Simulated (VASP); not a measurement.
# B15As16 (a cell with a defect) in VASP: settings compared

Aim: see how the results for B15As16 (a cell with a defect) move with the level of theory and the settings. Levels: PBE, r2SCAN. Tasks: single point.

All numbers are computed with VASP 6.6.1; they aren't measurements. Logs are shortened: lines on timing, memory, paths and dates and some standing lists are left out, and cuts for length are marked.

### Step 1. The cell of the first run

The cell holds a defect, 31 atoms: a = 8.330 Å, b = 8.330 Å, c = 8.330 Å, α = 109.47°, β = 109.47°, γ = 109.47°.

### Step 2. Single point, PBE

The input, INCAR:

```
SYSTEM = B15As16
  ALGO = Normal
  EDIFF = 1E-6
  ENCUT = 420
  GGA = PE
  GGA_COMPAT = .FALSE.
  ISIF = 2
  ISMEAR = 0
  LASPH = .TRUE.
  LCHARG = .FALSE.
  LREAL = Auto
  LWAVE = .FALSE.
  NBANDS = 84
  NELECT = 128.0
  NELM = 120
  PREC = Accurate
  SIGMA = 0.01
```

The input, KPOINTS:

```
Automatic mesh
0
Gamma
  1 1 1
  0.25 0.25 0.25
```

The input, POSCAR:

```
B15As16
1.0
   -4.8093417967      4.8093417967     -4.8093417967
    4.8093417967      4.8093417967      4.8093417967
    4.8093417967     -4.8093417967     -4.8093417967
B As
15 16
Direct
   -0.0011267136      0.0008352282      0.7501266281
   -0.0017384331      0.2469379435      0.4961891811
   -0.0010729666      0.5009322720      0.2501347910
   -0.0003445641      0.7476775585     -0.0030577047
    0.2449790239      0.0002107634      0.4962292843
    0.2449566759      0.2469556210      0.2493299770
    0.2521928576      0.5009408938      0.0041029494
    0.2522252322      0.7548368790      0.7501472802
    0.4989566243      0.0009512749      0.2501661809
    0.4989204576      0.2540703673      0.0040906366
    0.4989131823      0.7548804987      0.5032981341
    0.7457552942      0.0016815704     -0.0030293729
    0.7529134744      0.2541418864      0.7501493665
    0.7529294911      0.5009000684      0.5033692149
    0.7457342937      0.7477100370      0.2508830321
   -0.0021547197     -0.0002002174     -0.0012324545
    0.0000650077      0.2506106291      0.7501423217
    0.0000736989      0.5008983015      0.4998679982
   -0.0021374471      0.7495509951      0.2490674450
    0.2486174564      0.0019767296      0.7501423485
    0.2567394736      0.2587007393      0.5079070003
    0.2486263633      0.5009161922      0.2512344275
    0.2503366491      0.7512286639      0.0004447726
    0.4989339593      0.0020512565      0.4998656658
    0.4989509113      0.2506452023      0.2512758227
    0.4989621901      0.5008938365     -0.0075908715
    0.4989686111      0.7431493223      0.7501713672
    0.7475461744     -0.0001944816      0.2490353210
    0.7492403255      0.2523068562      0.0004233414
    0.7410821071      0.5009469122      0.7501540018
    0.7492044710      0.7511484167      0.5015021263
```

Potentials or basis: VASP PAW PBE potentials, release 64 (B, As).

Started as:

```sh
$ cat potpaw_PBE.64/B/POTCAR potpaw_PBE.64/As/POTCAR > POTCAR
$ mpirun -np 1 vasp_std > vasp.out
```

OUTCAR:

```text
SYSTEM = B15As16
   EDIFF = 1E-6
   ENCUT = 420
   GGA = PE
   ISIF = 2
   ISMEAR = 0
   LASPH = .TRUE.
   LREAL = Auto
   NELECT = 128.0
   NELM = 120
   PREC = Accurate

 ion  position               nearest neighbor table
   1  0.999  0.001  0.750-  31 2.08  16 2.08  20 2.08  17 2.08
   2  0.998  0.247  0.496-  28 2.07  21 2.09  17 2.10  18 2.10
   3  0.999  0.501  0.250-  19 2.08  22 2.08  29 2.08  18 2.08
   4  1.000  0.748  0.997-  23 2.07  30 2.09  19 2.10  16 2.10
   5  0.245  0.000  0.496-  19 2.07  21 2.09  20 2.10  24 2.10
   6  0.245  0.247  0.249-  16 2.07  21 2.09  22 2.10  25 2.10
[... 12 lines left out ...]
  19  0.998  0.750  0.249-   5 2.07   3 2.08   4 2.10  15 2.10
  20  0.249  0.002  0.750-   8 2.07   1 2.08   5 2.10  10 2.10
  21  0.257  0.259  0.508-   2 2.09   5 2.09   6 2.09
  22  0.249  0.501  0.251-   7 2.07   3 2.08   6 2.10  11 2.10
  23  0.250  0.751  0.000-   4 2.07   9 2.08   7 2.10   8 2.10
  24  0.499  0.002  0.500-  11 2.07   9 2.08  13 2.10   5 2.10
  25  0.499  0.251  0.251-  10 2.07   9 2.08  14 2.10   6 2.10
  26  0.499  0.501  0.992-   7 2.09  15 2.09  10 2.09
  27  0.499  0.743  0.750-   8 2.09  12 2.09  11 2.09
  28  0.748  1.000  0.249-   2 2.07   9 2.08  12 2.10  15 2.10
  29  0.749  0.252  0.000-  12 2.07   3 2.08  13 2.10  10 2.10
  30  0.741  0.501  0.750-   4 2.09  14 2.09  13 2.09
  31  0.749  0.751  0.502-  15 2.07   1 2.08  14 2.10  11 2.10

  LATTYP: Found a body centered cubic cell.
 ALAT       =     9.6186835934

  Lattice vectors:

 A1 = (  -4.8093417967,   4.8093417967,  -4.8093417967)
 A2 = (   4.8093417967,   4.8093417967,   4.8093417967)
 A3 = (   4.8093417967,  -4.8093417967,  -4.8093417967)

Analysis of symmetry for initial positions (statically):
=====================================================================
 Subroutine PRICEL returns:
 Original cell was already a primitive cell.

 Routine SETGRP: Setting up the symmetry group for a
 body centered cubic supercell.

 Subroutine GETGRP returns: Found  1 space group operations
 (whereof  1 operations were pure point group operations)
 out of a pool of 48 trial point group operations.

The static configuration has the point symmetry C_1 .

Analysis of symmetry for dynamics (positions and initial velocities):
=====================================================================
 Subroutine PRICEL returns:
 Original cell was already a primitive cell.

 Routine SETGRP: Setting up the symmetry group for a
 body centered cubic supercell.

 Subroutine GETGRP returns: Found  1 space group operations
 (whereof  1 operations were pure point group operations)
 out of a pool of 48 trial point group operations.

The dynamic configuration has the point symmetry C_1 .

 Subroutine INISYM returns: Found  1 space group operations
 (whereof  1 operations are pure point group operations),
 and found     1 'primitive' translations

----------------------------------------------------------------------------------------

                                     Primitive cell

  volume of cell :     444.9558

  direct lattice vectors                    reciprocal lattice vectors
    -4.809341797  4.809341797 -4.809341797     0.000000000  0.103964330 -0.103964330
     4.809341797  4.809341797  4.809341797     0.103964330  0.103964330  0.000000000
     4.809341797 -4.809341797 -4.809341797     0.103964330  0.000000000 -0.103964330

  length of vectors
     8.330024343  8.330024343  8.330024343     0.147027766  0.147027766  0.147027766

  position of ions in fractional coordinates (direct lattice)
     0.998873286  0.000835228  0.750126628
     0.998261567  0.246937944  0.496189181
     0.998927033  0.500932272  0.250134791
     0.999655436  0.747677559  0.996942295
     0.244979024  0.000210763  0.496229284
     0.244956676  0.246955621  0.249329977
[... 23 lines left out ...]
     0.741082107  0.500946912  0.750154002
     0.749204471  0.751148417  0.501502126

  ion indices of the primitive-cell ions
   primitive index   ion index
                 1           1
                 2           2
                 3           3
                 4           4
                 5           5
                 6           6
[... 23 lines left out ...]
                30          30
                31          31

----------------------------------------------------------------------------------------

 KPOINTS: Automatic mesh

Automatic generation of k-mesh.
 Grid dimensions read from file:
 generate k-points for:    1    1    1

 Generating k-lattice:

  Cartesian coordinates                     Fractional coordinates (reciprocal lattice)
     0.000000000  0.103964330 -0.103964330     1.000000000  0.000000000  0.000000000
     0.103964330  0.103964330  0.000000000     0.000000000  1.000000000  0.000000000
     0.103964330  0.000000000 -0.103964330     0.000000000  0.000000000  1.000000000

  Length of vectors
     0.147027766  0.147027766  0.147027766

  Shift w.r.t. Gamma in fractional coordinates (k-lattice)
     0.250000000  0.250000000  0.250000000

 Subroutine IBZKPT returns following result:
 ===========================================

 Found      1 irreducible k-points:

 Following reciprocal coordinates:
            Coordinates               Weight
  0.250000  0.250000  0.250000      2.000000
   k-points           NKPTS =      1   k-points in BZ     NKDIM =      1   number of bands    NBANDS=     84
   number of dos      NEDOS =    301   number of ions     NIONS =     31
   total plane-waves  NPLWV = 175616
   dimension x,y,z NGX =    56 NGY =   56 NGZ =   56
   dimension x,y,z NGXF=   112 NGYF=  112 NGZF=  112
   ions per type =              15  16
   NGX,Y,Z   is equivalent  to a cutoff of  11.18, 11.18, 11.18 a.u.
   NGXF,Y,Z  is equivalent  to a cutoff of  22.35, 22.35, 22.35 a.u.
 SYSTEM =  B15As16
   PREC   = accura    normal or accurate (medium, high low for compatibility)
   ISTART =      0    job   : 0-new  1-cont  2-samecut
   ICHARG =      2    charge: 1-file 2-atom 10-const
   ISPIN  =      1    spin polarized calculation?
   LNONCOLLINEAR =      F non collinear calculations
   LSORBIT =      F    spin-orbit coupling
   LASPH  =      T    aspherical Exc in radial PAW
   ENCUT  =  420.0 eV  30.87 Ry    5.56 a.u.  13.92 13.92 13.92*2*pi/ulx,y,z
   NELM   =    120;   NELMIN=  2; NELMDL= -5     # of ELM steps
   EDIFF  = 0.1E-05   stopping-criterion for ELM
   LREAL  =      T    real-space projection
   EDIFFG = 0.1E-04   stopping-criterion for IOM
   NSW    =      0    number of steps for IOM
   IBRION =     -1    ionic relax: 0-MD 1-quasi-New 2-CG
   NFREE  =      0    steps in history (QN), initial steepest desc. (CG)
   ISIF   =      2    stress and relaxation
   ISYM   =      2    0-nonsym 1-usesym 2-fastsym
   POTIM  = 0.5000    time-step for ionic-motion
   TEBEG  =    0.0;   TEEND  =   0.0 temperature during run
   PSTRESS=    0.0 pullay stress
   NELECT =     128.0000    total number of electrons
   NUPDOWN=      -1.0000    fix difference up-down
   EMIN   =  10.00;   EMAX   =-10.00  energy-range for DOS
   EFERMI =   0.00;   METHOD = LEGACY
   ISMEAR =     0;   SIGMA  =   0.01  broadening in eV -4-tet -1-fermi 0-gaus
   EFERMI_NEDOS =   21; number of points for ismear=-14 and -15
   IALGO  =     38    algorithm
   IMIX   =      4    mixing-type and parameters
     AMIX     =   0.40;   BMIX     =  1.00
     AMIX_MAG =   1.60;   BMIX_MAG =  1.00
  volume/ion in A,a.u.               =      14.35        96.86
  Fermi-wavevector in a.u.,A,eV,Ry     =   1.080702  2.042230 15.890465  1.167916
  Thomas-Fermi vector in A             =   2.216699
   LORBIT       =      0    0 simple, 1 ext, 2 COOP (PROOUT), +10 PAW based schemes
   GGA     = PE    functional components
   LHFCALC =     F    Hartree Fock is set to
   AEXX    =    0.0000 exact exchange contribution
   IVDW    =     0    specifies the selected vdW correction
   LEPSILON=     F    determine dielectric tensor
   LRPA    =     F    only Hartree local field effects (RPA)
 non-spin polarized calculation
 Gauss-broadening in eV      SIGMA  =   0.01
  energy-cutoff  :      420.00
  volume of cell :      444.96
 maximum number of plane-waves:      8676
 NGX is ok and might be reduce to    56
   NGX = 27   NGY = 27   NGZ = 27

 number of electron     127.9999998 magnetization

 Free energy of the ion-electron system (eV)
  ---------------------------------------------------
  ext. energy  EPLUGINS =         0.00000000
  ---------------------------------------------------
  free energy    TOTEN  =      -153.21582594 eV

  energy without entropy =     -153.21582594  energy(sigma->0) =     -153.21582594

 E-fermi :   6.1242     XC(G=0): -10.4985

 val. band max:        6.0308465926   @ k =   0.2500   0.2500   0.2500
 cond. band min:       7.8934636330   @ k =   0.2500   0.2500   0.2500
 fundamental gap:      1.8626170404
 Fermi energy:         6.1242171691

 k-point     1 :       0.2500    0.2500    0.2500
  band No.  band energies     occupation
      1      -8.6223      2.00000
      2      -8.6220      2.00000
      3      -8.6216      2.00000
      4      -8.0956      2.00000
      5      -6.4750      2.00000
      6      -6.4748      2.00000
[... 68 lines left out ...]
     75       8.2467      0.00000
     76       8.4664      0.00000
 [bands above 76 left out]

------------------------ aborting loop because EDIFF is reached ----------------------------------------

  FORCE on cell =-STRESS in cart. coord.  units (eV):
  Direction    XX          YY          ZZ          XY          YZ          ZX
  --------------------------------------------------------------------------------------
  -------------------------------------------------------------------------------------
  Total       33.2297178     33.2252974     33.2216661      0.0104503      0.0141796      0.0097848
  in kB      119.6520970    119.6361803    119.6231050      0.0376290      0.0510572      0.0352327
  external PRESSURE =     119.6371274 kB  Pullay stress =       0.0000000 kB

 VOLUME and BASIS-vectors are now :
 -----------------------------------------------------------------------------
  energy-cutoff  :      420.00
  volume of cell :      444.96
      direct lattice vectors                 reciprocal lattice vectors
    -4.809341797  4.809341797 -4.809341797     0.000000000  0.103964330 -0.103964330
     4.809341797  4.809341797  4.809341797     0.103964330  0.103964330  0.000000000
     4.809341797 -4.809341797 -4.809341797     0.103964330  0.000000000 -0.103964330

 POSITION                                       TOTAL-FORCE (eV/Angst)
 -----------------------------------------------------------------------------------
     -1.19229      1.20032     -8.40752        -0.001195      0.004004     -0.002153
     -1.22703      3.60225     -5.99972         0.007678     -0.006276      0.005229
     -1.19204      6.01035     -3.59801        -0.002042     -0.001991     -0.003936
      3.58279      3.60889     -6.00648         0.005426      0.005245     -0.003830
      1.20936     -1.20733     -3.56371        -0.007597     -0.002718     -0.008647
      1.20873      1.16666     -1.18950        -0.000631      0.004504     -0.004623
[... 23 lines left out ...]
      2.45285      2.36560     -4.76264         0.020589     -0.038472      0.023651
      2.42124      4.80381     -2.40255         0.007217     -0.004373      0.001040
 -----------------------------------------------------------------------------------
    total drift:                                0.047633      0.022515      0.039193

  FREE ENERGIE OF THE ION-ELECTRON SYSTEM (eV)
  ---------------------------------------------------
  free  energy   TOTEN  =      -153.2158259402 eV

  energy  without entropy=     -153.2158259402  energy(sigma->0) =     -153.21582594
```

Wall time 45 s (1 thread of Intel Xeon 6975P-C (Granite Rapids), shared host); peak memory 0.39 GiB.

Results:

* Free energy: -153.2158 eV
* Largest force: 0.053 eV/Å

Forces on the atoms (eV/Å):
```
B   -0.001  0.004 -0.002
B    0.008 -0.006  0.005
B   -0.002 -0.002 -0.004
B    0.005  0.005 -0.004
B   -0.008 -0.003 -0.009
B   -0.001  0.005 -0.005
B    0.002 -0.007  0.005
B    0.008 -0.009  0.007
B   -0.002 -0.003 -0.001
B   -0.006 -0.001 -0.004
B   -0.006 -0.002 -0.005
B   -0.001  0.002 -0.006
B   -0.003 -0.006 -0.002
B   -0.001  0.000  0.007
B    0.000  0.005 -0.005
As  -0.001 -0.009  0.009
As   0.013  0.017  0.006
As   0.003  0.011  0.001
As   0.000 -0.006  0.013
As  -0.004  0.008 -0.006
As   0.031  0.030 -0.025
As   0.000  0.002 -0.006
As  -0.001  0.006  0.001
As   0.002  0.002 -0.006
As   0.007 -0.001  0.002
As  -0.028  0.030  0.033
As  -0.034 -0.029 -0.030
As  -0.006  0.000  0.001
As  -0.001  0.001  0.003
As   0.021 -0.038  0.024
As   0.007 -0.004  0.001
```

Levels at points of the mesh, in eV from the Fermi level:
| k point | band 61 | band 62 | band 63 | band 64 | band 65 | band 66 | band 67 | band 68 |
| --- | --- | --- | --- | --- | --- | --- | --- | --- |
| (0.25, 0.25, 0.25) | -1.54 | -0.09 | -0.09 | -0.09 | 1.77 | 1.77 | 1.77 | 1.94 |

Caveat: the k points lie up to 0.92 Å⁻¹ apart; the cell carries a net charge on a neutralising background, which shifts energy and pressure; the cell is charged against a uniform background, so pressure and absolute levels hang on convention.

(Part 1 of 3 ends here.)
